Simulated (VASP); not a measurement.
# A slab model of the (0 0 1) face of TiS2, part 5 of 5

How does the (0 0 1) face of TiS2 behave as a surface? The start is a cell from a database of measured crystal structures.

VASP 6.6.1, plane waves and PAW; the level of theory is named at each step.

So far. Step 7 (The slab in a field, field 0.1): Energy at zero smearing: -39.51973 eV.

The database entry behind the starting cell is an old determination (1949), so it need not match the best structure at ambient conditions.

**10. Slab, bad settings**

This step: PBE, no spin polarisation; plane waves and PAW (S, Ti) (VASP 6.6.1).

As a lesson, the run is repeated with a fault in its input.

INCAR reads:

```
SYSTEM = TiS2
PREC = Normal
ENCUT = 300
EDIFF = 1E-06
NELM = 92
ISMEAR = 0
SIGMA = 0.05
LREAL = .FALSE.
ALGO = Damped
GGA = PE
NBANDS = 22
LORBIT = 11
LWAVE = .FALSE.
LCHARG = .FALSE.
KPAR = 2
IDIPOL = 3
LDIPOL = .TRUE.
DIPOL = 0.5 0.5 0.513
LVHAR = .TRUE.
LVACPOTAV = .TRUE.
TIME = 4
```

POSCAR reads:

```
TiS2
1.0
    3.4120005726      0.0000000000      0.0000000000
   -1.7060002863      2.9548791736      0.0000000000
    0.0000000000      0.0000000000     23.5425000000
S Ti
4 2
Selective dynamics
Direct
    0.6666666700      0.3333333300      0.3185727900  F F F
    0.3333333300      0.6666666700      0.4395242600  F F F
    0.6666666700      0.3333333300      0.5873173448  T T T
    0.3333333300      0.6666666700      0.7081886582  T T T
    0.0000000000      0.0000000000      0.3790485300  F F F
    0.0000000000      0.0000000000      0.6476689774  T T T
```

KPOINTS reads:

```
Automatic mesh
0
Gamma
9 9 1
0 0 0
```

Potentials, in the order of the species: S and Ti (PBE family, release 64).

On the command line:

```bash
$ mpirun -np 2 vasp_std
```

The log of the run:

```text
[... set-up lines as in an earlier step ...]
 entering main loop
       N       E                     dE             d eps       ncg     rms           ort
DAV:   1     0.356794683331E+03    0.35679E+03   -0.79981E+03   264   0.781E+02
DAV:   2     0.100015229013E+03   -0.25678E+03   -0.24236E+03   264   0.252E+02
DAV:   3     0.632914077031E+01   -0.93686E+02   -0.86680E+02   264   0.134E+02
DAV:   4    -0.285043278040E+02   -0.34833E+02   -0.31613E+02   264   0.878E+01
[...]
DMP:  90     0.109354325584E+04   -0.11686E+03   -0.44693E+10   264   0.970E+09  -0.857E+09
DMP:  91     0.102609027389E+04   -0.67453E+02   -0.41054E+09   264   0.891E+08  -0.788E+08
DMP:  92     0.220207932922E+04    0.11760E+04    0.50587E+10   264  -0.110E+10   0.970E+09
 final diagonalization occupied
 -----------------------------------------------------------------------------
|                                                                             |
|           W    W    AA    RRRRR   N    N  II  N    N   GGGG   !!!           |
|           W    W   A  A   R    R  NN   N  II  NN   N  G    G  !!!           |
|           W    W  A    A  R    R  N N  N  II  N N  N  G       !!!           |
|           W WW W  AAAAAA  RRRRR   N  N N  II  N  N N  G  GGG   !            |
|           WW  WW  A    A  R   R   N   NN  II  N   NN  G    G                |
|           W    W  A    A  R    R  N    N  II  N    N   GGGG   !!!           |
|                                                                             |
|     The minimum charge density times volume of the cell along the axis      |
|     of the dipole correction is larger 1E-1, which could mean that your     |
|     workfunction is not accurate as there is no field free region in        |
|     your cell. Please consider either increasing the size of your cell      |
|     along the dipole correction (vacuum dimension) or perhaps               |
|     increasing the precision of your calculation.                           |
|                                                                             |
 -----------------------------------------------------------------------------

 [... a notice as in an earlier step ...]

 -----------------------------------------------------------------------------
|                                                                             |
|           W    W    AA    RRRRR   N    N  II  N    N   GGGG   !!!           |
|           W    W   A  A   R    R  NN   N  II  NN   N  G    G  !!!           |
|           W    W  A    A  R    R  N N  N  II  N N  N  G       !!!           |
|           W WW W  AAAAAA  RRRRR   N  N N  II  N  N N  G  GGG   !            |
|           WW  WW  A    A  R   R   N   NN  II  N   NN  G    G                |
|           W    W  A    A  R    R  N    N  II  N    N   GGGG   !!!           |
|                                                                             |
|     The electronic self-consistency was not achieved in the given           |
|     number of steps (NELM). The forces and other quantities evaluated       |
|     might not be reliable so examine the results carefully. If you find     |
|     spurious results, we suggest increasing NELM, if you were close to      |
|     convergence or switching to a different ALGO or adjusting the           |
|     density mixing parameters otherwise.                                    |
|                                                                             |
 -----------------------------------------------------------------------------

   1 F= 0.22020793E+04 E0= 0.22020811E+04  d E =-.351788E-02
 -----------------------------------------------------------------------------
|                                                                             |
|           W    W    AA    RRRRR   N    N  II  N    N   GGGG   !!!           |
|           W    W   A  A   R    R  NN   N  II  NN   N  G    G  !!!           |
|           W    W  A    A  R    R  N N  N  II  N N  N  G       !!!           |
|           W WW W  AAAAAA  RRRRR   N  N N  II  N  N N  G  GGG   !            |
|           WW  WW  A    A  R   R   N   NN  II  N   NN  G    G                |
|           W    W  A    A  R    R  N    N  II  N    N   GGGG   !!!           |
|                                                                             |
|     The minimum charge density times volume of the cell along the axis      |
|     of the dipole correction is larger 1E-1, which could mean that your     |
|     workfunction is not accurate as there is no field free region in        |
|     your cell. Please consider either increasing the size of your cell      |
|     along the dipole correction (vacuum dimension) or perhaps               |
|     increasing the precision of your calculation.                           |
|                                                                             |
 -----------------------------------------------------------------------------

 [... a notice as in an earlier step ...]
```

Run time: 18 s. Hardware: 2 MPI ranks of AMD EPYC 9R45, shared host; peak memory 0.31 GiB.

OUTCAR, selected parts (step 10):

```text
 dipolmoment           0.000000      0.000000    -39.660215 electrons x Angstroem

 k-point     1 :       0.0000    0.0000    0.0000
  band No.  band energies     occupation
    ...
     13    -115.2593      2.00000
     14     -96.7266      2.00000
     15     -86.7947      2.00000
     16     -86.1585      2.00000
     17     -53.4895      2.00000
     18     -43.5164      0.00000
     19     -31.8178      0.00000
     20     -22.8446      0.00000
     21     -16.5139      0.00000
     22      -8.0703      0.00000

  Total     4147.5485731   4147.5485731  -4458.8529278      0.0000000      0.0000000     -0.0000000
  in kB    27996.3014881  27996.3014882 -30097.6320486      0.0000000      0.0000000     -0.0000000
  external PRESSURE =    8631.6569759 kB  Pullay stress =       0.0000000 kB

 POSITION                                       TOTAL-FORCE (eV/Angst)
 -----------------------------------------------------------------------------------
      1.70600      0.98496      7.50000         0.000000     -0.000000   -656.986413
     -0.00000      1.96992     10.34750         0.000000     -0.000000     98.963567
      1.70600      0.98496     13.82692        -0.000000      0.000000    175.775681
     -0.00000      1.96992     16.67253         0.000000     -0.000000    277.802731
      0.00000      0.00000      8.92375         0.000000      0.000000   -210.977120
      0.00000      0.00000     15.24775        -0.000000      0.000000    315.421553
 -----------------------------------------------------------------------------------
    total drift:                                0.000014      0.000043    670.904853

  FREE ENERGIE OF THE ION-ELECTRON SYSTEM (eV)
  ---------------------------------------------------
  free  energy   TOTEN  =      2202.0793292151 eV

  energy  without entropy=     2202.0828470937  energy(sigma->0) =     2202.08108815

[... 8 parts as in an earlier step ...]

[... 11 further parts left out ...]
```

The electronic loop ended without reaching EDIFF, so its numbers are not used.

The fault in the input: damping step far too long (ALGO = "Damped" and TIME = 4.0). Lower TIME to 0.4 or under.

**11. Summary of results**

| Property | Result |
| --- | --- |
| work function of the slab | 5.78 eV |
| polarisability per area of the slab or monolayer | 0.883 Å |

**Reading.** The work function is 5.78 eV at both faces. The crystal is layered and no dispersion term is used, so the spacing and binding between its layers, and what hangs on them, are unreliable. The atom that ends on top (S) moved outwards by 0.63 Å. The surface energy came out under 0.02 J/m² against an unrelaxed bulk reference and is left out as unreliable. The cell in the plane was kept as given and was not relaxed here.

[Lines on the potential files, build, host, timing and source positions are cut from VASP's logs without a mark.]

[Logs are printed without paths, hosts, clocks, repeated set-up lines and the standing remarks that a program may print on its own settings, such as how far it seeks lower states.]

[Hosts, paths, dates, database ids (printed as entryN), source tags and the programs' standing remarks are cut or masked in the printed files.]

[In band tables of VASP the shares of atoms and orbitals are scaled to a sum of 1 inside the atoms' spheres.]

[Runs that stopped without an error message from VASP are left out.]
